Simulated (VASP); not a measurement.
# ZrVSi (P4/nmm) in VASP: single point with r2SCAN

Aim: the single point of ZrVSi with r2SCAN.

Program: VASP 6.6.1. These are calculated values, not measurements. Logs are shortened: lines on timing, memory, paths and dates and some standing lists are left out, and cuts for length are marked.

**1. The cell of the first run**

Symmetry: P4/nmm, No. 129, tetragonal system. Conventional cell: a = 3.800 Å, b = 3.800 Å, c = 7.452 Å, α = 90.00°, β = 90.00°, γ = 90.00°. Zr (site symmetry 4mm) has 5 Si at 2.82 to 3.00 Å and 4 V at 3.27 Å and 8 Zr at 3.43 to 3.80 Å within 3.9 Å. Within 3.4 Å of V (site symmetry -4m2) lie 4 Si at 2.61 Å and 4 V at 2.69 Å and 4 Zr at 3.27 Å. Si (site symmetry 4mm) has 4 V at 2.61 Å and 5 Zr at 2.82 to 3.00 Å within 3.4 Å.

**2. Single point, r2SCAN (17.94 Å³/atom)**

Input file POSCAR:

```
ZrVSi
1.0
    3.8001518189      0.0000000000      0.0000000000
    0.0000000000      3.8001518189      0.0000000000
    0.0000000000      0.0000000000      7.4524736671
Zr V Si
2 2 2
Direct
    0.5000000000      0.0000000000      0.6430740680
    0.0000000000      0.5000000000      0.3569259320
    0.0000000000      0.0000000000      0.0000000000
    0.5000000000      0.5000000000      0.0000000000
    0.5000000000      0.0000000000      0.2408456825
    0.0000000000      0.5000000000      0.7591543175
```

Input file INCAR.step1:

```
PREC = Accurate
ENCUT = 520
ISMEAR = 0
SIGMA = 0.1
LREAL = F
LASPH = T
NELM = 60
NBANDS = 38
GGA = PE
ALGO = Normal
EDIFF = 1E-4
LWAVE = T
LCHARG = F
```

Input file INCAR.step2:

```
PREC = Accurate
ENCUT = 520
EDIFF = 1E-6
ISMEAR = 0
SIGMA = 0.1
LREAL = F
LASPH = T
NELM = 60
ALGO = Normal
ISIF = 2
LWAVE = F
LCHARG = F
METAGGA = R2SCAN
LMIXTAU = T
NBANDS = 38
ISTART = 1
```

Input file KPOINTS:

```
regular mesh
0
Gamma
  10 10 6
```

Potentials or basis: VASP PAW PBE potentials, release 64 (Zr_sv, V_sv, Si).

The run is started by

```sh
> cat potpaw_PBE.64/Zr_sv/POTCAR potpaw_PBE.64/V_sv/POTCAR potpaw_PBE.64/Si/POTCAR > POTCAR
> cp INCAR.step1 INCAR
> mpirun -np 1 vasp_std > vasp.out
> cp INCAR.step2 INCAR
> mpirun -np 1 vasp_std > vasp.out
```

OUTCAR:

```text
PREC = Accurate
   ENCUT = 520
   EDIFF = 1E-6
   ISMEAR = 0
   LREAL = F
   LASPH = T
   NELM = 60
   ISIF = 2
   METAGGA = R2SCAN
   ISTART = 1

 ion  position               nearest neighbor table
   1  0.500  0.000  0.643-   6 2.82   6 2.82   6 2.82   6 2.82   5 3.00   3 3.27   3 3.27   4 3.27
                             4 3.27   2 3.43   2 3.43   2 3.43   2 3.43
   2  0.000  0.500  0.357-   5 2.82   5 2.82   5 2.82   5 2.82   6 3.00   3 3.27   4 3.27   4 3.27
                             3 3.27   1 3.43   1 3.43   1 3.43   1 3.43
   3  0.000  0.000  0.000-   5 2.61   6 2.61   6 2.61   5 2.61   4 2.69   4 2.69   4 2.69   4 2.69
                             1 3.27   2 3.27   2 3.27   1 3.27
   4  0.500  0.500  0.000-   5 2.61   6 2.61   5 2.61   6 2.61   3 2.69   3 2.69   3 2.69   3 2.69
                             2 3.27   1 3.27   2 3.27   1 3.27
   5  0.500  0.000  0.241-   3 2.61   4 2.61   4 2.61   3 2.61   2 2.82   2 2.82   2 2.82   2 2.82
                             1 3.00
   6  0.000  0.500  0.759-   3 2.61   4 2.61   3 2.61   4 2.61   1 2.82   1 2.82   1 2.82   1 2.82
                             2 3.00

  LATTYP: Found a simple tetragonal cell.
 ALAT       =     3.8001518189
 C/A-ratio  =     1.9610989303

  Lattice vectors:

 A1 = (   3.8001518189,   0.0000000000,   0.0000000000)
 A2 = (   0.0000000000,   3.8001518189,   0.0000000000)
 A3 = (   0.0000000000,   0.0000000000,   7.4524736671)

Analysis of symmetry for initial positions (statically):
=====================================================================
 Subroutine PRICEL returns:
 Original cell was already a primitive cell.

 Routine SETGRP: Setting up the symmetry group for a
 simple tetragonal supercell.

 Subroutine GETGRP returns: Found 16 space group operations
 (whereof  8 operations were pure point group operations)
 out of a pool of 16 trial point group operations.

The static configuration has the point symmetry D_2d.
 The point group associated with its full space group is D_4h.

Analysis of symmetry for dynamics (positions and initial velocities):
=====================================================================
 Subroutine PRICEL returns:
 Original cell was already a primitive cell.

 Routine SETGRP: Setting up the symmetry group for a
 simple tetragonal supercell.

 Subroutine GETGRP returns: Found 16 space group operations
 (whereof  8 operations were pure point group operations)
 out of a pool of 16 trial point group operations.

The dynamic configuration has the point symmetry D_2d.
 The point group associated with its full space group is D_4h.

 Subroutine INISYM returns: Found 16 space group operations
 (whereof  8 operations are pure point group operations),
 and found     1 'primitive' translations

----------------------------------------------------------------------------------------

                                     Primitive cell

  volume of cell :     107.6223

  direct lattice vectors                    reciprocal lattice vectors
     3.800151819  0.000000000  0.000000000     0.263147381  0.000000000  0.000000000
     0.000000000  3.800151819  0.000000000     0.000000000  0.263147381  0.000000000
     0.000000000  0.000000000  7.452473667     0.000000000  0.000000000  0.134183634

  length of vectors
     3.800151819  3.800151819  7.452473667     0.263147381  0.263147381  0.134183634

  position of ions in fractional coordinates (direct lattice)
     0.500000000  0.000000000  0.643074068
     0.000000000  0.500000000  0.356925932
     0.000000000  0.000000000  0.000000000
     0.500000000  0.500000000  0.000000000
     0.500000000  0.000000000  0.240845683
     0.000000000  0.500000000  0.759154317

  ion indices of the primitive-cell ions
   primitive index   ion index
                 1           1
                 2           2
                 3           3
                 4           4
                 5           5
                 6           6

----------------------------------------------------------------------------------------

 KPOINTS: regular mesh

Automatic generation of k-mesh.
 Grid dimensions read from file:
 generate k-points for:   10   10    6

 Generating k-lattice:

  Cartesian coordinates                     Fractional coordinates (reciprocal lattice)
     0.026314738  0.000000000  0.000000000     0.100000000  0.000000000  0.000000000
     0.000000000  0.026314738  0.000000000     0.000000000  0.100000000  0.000000000
     0.000000000  0.000000000  0.022363939     0.000000000  0.000000000  0.166666667

  Length of vectors
     0.026314738  0.026314738  0.022363939

  Shift w.r.t. Gamma in fractional coordinates (k-lattice)
     0.000000000  0.000000000  0.000000000

 Subroutine IBZKPT returns following result:
 ===========================================

 Found     84 irreducible k-points:

 Following reciprocal coordinates:
            Coordinates               Weight
  0.000000  0.000000  0.000000      1.000000
  0.100000  0.000000  0.000000      4.000000
  0.200000  0.000000  0.000000      4.000000
  0.300000  0.000000  0.000000      4.000000
  0.400000  0.000000  0.000000      4.000000
  0.500000  0.000000  0.000000      2.000000
[... 16 lines left out ...]
  0.100000  0.000000  0.166667      8.000000
  0.200000  0.000000  0.166667      8.000000
 [... further k-points ...]
   k-points           NKPTS =     84   k-points in BZ     NKDIM =     84   number of bands    NBANDS=     38
   number of dos      NEDOS =    301   number of ions     NIONS =      6
   total plane-waves  NPLWV =  43904
   dimension x,y,z NGX =    28 NGY =   28 NGZ =   56
   dimension x,y,z NGXF=    56 NGYF=   56 NGZF=  112
   ions per type =               2   2   2
   NGX,Y,Z   is equivalent  to a cutoff of  12.25, 12.25, 12.49 a.u.
   NGXF,Y,Z  is equivalent  to a cutoff of  24.50, 24.50, 24.98 a.u.
 SYSTEM =  unknown system
   PREC   = accura    normal or accurate (medium, high low for compatibility)
   ISTART =      1    job   : 0-new  1-cont  2-samecut
   ICHARG =      0    charge: 1-file 2-atom 10-const
   ISPIN  =      1    spin polarized calculation?
   LNONCOLLINEAR =      F non collinear calculations
   LSORBIT =      F    spin-orbit coupling
   LASPH  =      T    aspherical Exc in radial PAW
   ENCUT  =  520.0 eV  38.22 Ry    6.18 a.u.   7.07  7.07 13.86*2*pi/ulx,y,z
   NELM   =     60;   NELMIN=  2; NELMDL=  0     # of ELM steps
   EDIFF  = 0.1E-05   stopping-criterion for ELM
   LREAL  =      F    real-space projection
   EDIFFG = 0.1E-04   stopping-criterion for IOM
   NSW    =      0    number of steps for IOM
   IBRION =     -1    ionic relax: 0-MD 1-quasi-New 2-CG
   NFREE  =      0    steps in history (QN), initial steepest desc. (CG)
   ISIF   =      2    stress and relaxation
   ISYM   =      2    0-nonsym 1-usesym 2-fastsym
   POTIM  = 0.5000    time-step for ionic-motion
   TEBEG  =    0.0;   TEEND  =   0.0 temperature during run
   PSTRESS=    0.0 pullay stress
   NELECT =      58.0000    total number of electrons
   NUPDOWN=      -1.0000    fix difference up-down
   EMIN   =  10.00;   EMAX   =-10.00  energy-range for DOS
   EFERMI =   0.00;   METHOD = LEGACY
   ISMEAR =     0;   SIGMA  =   0.10  broadening in eV -4-tet -1-fermi 0-gaus
   EFERMI_NEDOS =   21; number of points for ismear=-14 and -15
   IALGO  =     38    algorithm
   IMIX   =      4    mixing-type and parameters
     AMIX     =   0.40;   BMIX     =  1.00
     AMIX_MAG =   1.60;   BMIX_MAG =  1.00
  volume/ion in A,a.u.               =      17.94       121.05
  Fermi-wavevector in a.u.,A,eV,Ry     =   1.332243  2.517574 24.148584  1.774871
  Thomas-Fermi vector in A             =   2.461193
   LORBIT       =      0    0 simple, 1 ext, 2 COOP (PROOUT), +10 PAW based schemes
   METAGGA = R2SCAN    functional components
   LHFCALC =     F    Hartree Fock is set to
   AEXX    =    0.0000 exact exchange contribution
   IVDW    =     0    specifies the selected vdW correction
   LEPSILON=     F    determine dielectric tensor
   LRPA    =     F    only Hartree local field effects (RPA)
 non-spin polarized calculation
 Gauss-broadening in eV      SIGMA  =   0.10
  energy-cutoff  :      520.00
  volume of cell :      107.62
 maximum number of plane-waves:      2920
   NGX = 15   NGY = 15   NGZ = 27

 number of electron      57.9999977 magnetization

 Free energy of the ion-electron system (eV)
  ---------------------------------------------------
  ext. energy  EPLUGINS =         0.00000000
  ---------------------------------------------------
  free energy    TOTEN  =       -95.77950896 eV

  energy without entropy =      -95.76429106  energy(sigma->0) =      -95.77190001

 E-fermi :   8.5773     XC(G=0): -12.2159

 val. band max:        8.5718957329   @ k =   0.4000   0.2000   0.1667
 cond. band min:       8.5881221532   @ k =   0.3000   0.3000   0.1667
 fundamental gap:      0.0162264204
 Fermi energy:         8.5772881578

 k-point     1 :       0.0000    0.0000    0.0000
  band No.  band energies     occupation
      1     -58.1293      2.00000
      2     -58.0110      2.00000
      3     -41.9116      2.00000
      4     -41.8684      2.00000
      5     -30.9625      2.00000
      6     -30.9625      2.00000
[... 30 lines left out ...]
     37      11.1606      0.00000
     38      11.1798      0.00000

 k-point     2 :       0.1000    0.0000    0.0000
  band No.  band energies     occupation
      1     -58.1264      2.00000
      2     -58.0138      2.00000
      3     -41.9099      2.00000
      4     -41.8689      2.00000
      5     -30.9540      2.00000
      6     -30.9527      2.00000
[... 30 lines left out ...]
     37      11.0667      0.00000
     38      11.2824      0.00000

 k-point     3 :       0.2000    0.0000    0.0000
  band No.  band energies     occupation
      1     -58.1179      2.00000
      2     -58.0221      2.00000
      3     -41.9053      2.00000
      4     -41.8704      2.00000
      5     -30.9287      2.00000
      6     -30.9240      2.00000
[... 30 lines left out ...]
     37      11.0838      0.00000
     38      11.1443      0.00000

 k-point     4 :       0.3000    0.0000    0.0000
  band No.  band energies     occupation
      1     -58.1047      2.00000
      2     -58.0351      2.00000
      3     -41.8987      2.00000
      4     -41.8733      2.00000
      5     -30.8883      2.00000
      6     -30.8793      2.00000
[... 30 lines left out ...]
     37      11.0280      0.00000
     38      11.3513      0.00000
[... 703 lines left out ...]
      4     -41.8684      2.00000
      5     -30.9625      2.00000
      6     -30.9625      2.00000
[... 30 lines left out ...]
     37      11.1886      0.00000
     38      11.3717      0.00000

 k-point    23 :       0.1000    0.0000    0.1667
  band No.  band energies     occupation
      1     -58.1264      2.00000
      2     -58.0138      2.00000
      3     -41.9100      2.00000
      4     -41.8689      2.00000
      5     -30.9540      2.00000
      6     -30.9527      2.00000
[... 30 lines left out ...]
     37      11.2804      0.00000
     38      11.3145      0.00000

 k-point    24 :       0.2000    0.0000    0.1667
  band No.  band energies     occupation
      1     -58.1179      2.00000
      2     -58.0221      2.00000
      3     -41.9054      2.00000
      4     -41.8704      2.00000
      5     -30.9287      2.00000
      6     -30.9240      2.00000
[... 30 lines left out ...]
     37      11.0768      0.00000
     38      11.3010      0.00000

 [... further k-points ...]

------------------------ aborting loop because EDIFF is reached ----------------------------------------

  FORCE on cell =-STRESS in cart. coord.  units (eV):
  Direction    XX          YY          ZZ          XY          YZ          ZX
  --------------------------------------------------------------------------------------
  -------------------------------------------------------------------------------------
  Total       -8.4770349     -8.4770349     -8.5067930      0.0000000      0.0000000      0.0000000
  in kB     -126.1979240   -126.1979240   -126.6409330      0.0000000      0.0000000      0.0000000
  external PRESSURE =    -126.3455937 kB  Pullay stress =       0.0000000 kB

 VOLUME and BASIS-vectors are now :
 -----------------------------------------------------------------------------
  energy-cutoff  :      520.00
  volume of cell :      107.62
      direct lattice vectors                 reciprocal lattice vectors
     3.800151819  0.000000000  0.000000000     0.263147381  0.000000000  0.000000000
     0.000000000  3.800151819  0.000000000     0.000000000  0.263147381  0.000000000
     0.000000000  0.000000000  7.452473667     0.000000000  0.000000000  0.134183634

 POSITION                                       TOTAL-FORCE (eV/Angst)
 -----------------------------------------------------------------------------------
      1.90008      0.00000      4.79249         0.000000     -0.000000     -0.010337
      0.00000      1.90008      2.65998        -0.000000      0.000000      0.010337
      0.00000      0.00000      0.00000         0.000000     -0.000000     -0.000000
      1.90008      1.90008      0.00000         0.000000      0.000000     -0.000000
      1.90008      0.00000      1.79490         0.000000      0.000000      0.010321
      0.00000      1.90008      5.65758        -0.000000     -0.000000     -0.010321
 -----------------------------------------------------------------------------------
    total drift:                                0.000000      0.000000      0.000000

  FREE ENERGIE OF THE ION-ELECTRON SYSTEM (eV)
  ---------------------------------------------------
  free  energy   TOTEN  =       -95.7795089608 eV

  energy  without entropy=      -95.7642910603  energy(sigma->0) =      -95.77190001
```

It took 11 min on 1 thread of Intel Xeon 6975P-C (Granite Rapids), shared host; peak memory 0.42 GiB.

What came out:

| Item | Value |
| --- | --- |
| Free energy | -95.7795 eV |
| Pressure | -12.6 GPa |
| Largest force | 0.010 eV/Å |
| Band gap on the k mesh | zero (bands 29 and 30 overlap by 1.30 eV) |

Forces in eV/Å, atoms in the order of the input:
```
Zr   0.000  0.000 -0.010
Zr   0.000  0.000  0.010
V    0.000  0.000  0.000
V    0.000  0.000  0.000
Si   0.000  0.000  0.010
Si   0.000  0.000 -0.010
```

Levels at points of the mesh, in eV from the Fermi level:
```
           k point  band 25  band 26  band 27  band 28  band 29  band 30  band 31  band 32  band 33  band 34
(0.00, 0.00, 0.00)    -1.66    -0.91    -0.27    -0.27     0.10     1.10     1.10     1.52     1.57     2.14
(0.50, 0.00, 0.00)    -1.09    -1.09    -0.56    -0.56    -0.25    -0.25     0.84     0.84     1.16     1.16
(0.50, 0.50, 0.00)    -1.10    -1.10    -1.02    -1.02    -0.62    -0.62     1.31     1.31     1.89     1.89
(0.00, 0.00, 0.50)    -1.35    -0.86    -0.77    -0.55    -0.55     1.48     1.56     1.56     1.57     1.57
(0.50, 0.00, 0.50)    -1.32    -1.32    -0.16    -0.16     0.27     0.27     0.38     0.38     1.18     1.18
(0.50, 0.50, 0.50)    -1.42    -1.42    -0.97    -0.97    -0.70    -0.70     1.35     1.35     1.88     1.88
```

Caveat: the cell stands under tension; the PAW data sets were made with another functional, which shifts forces and pressure a little.
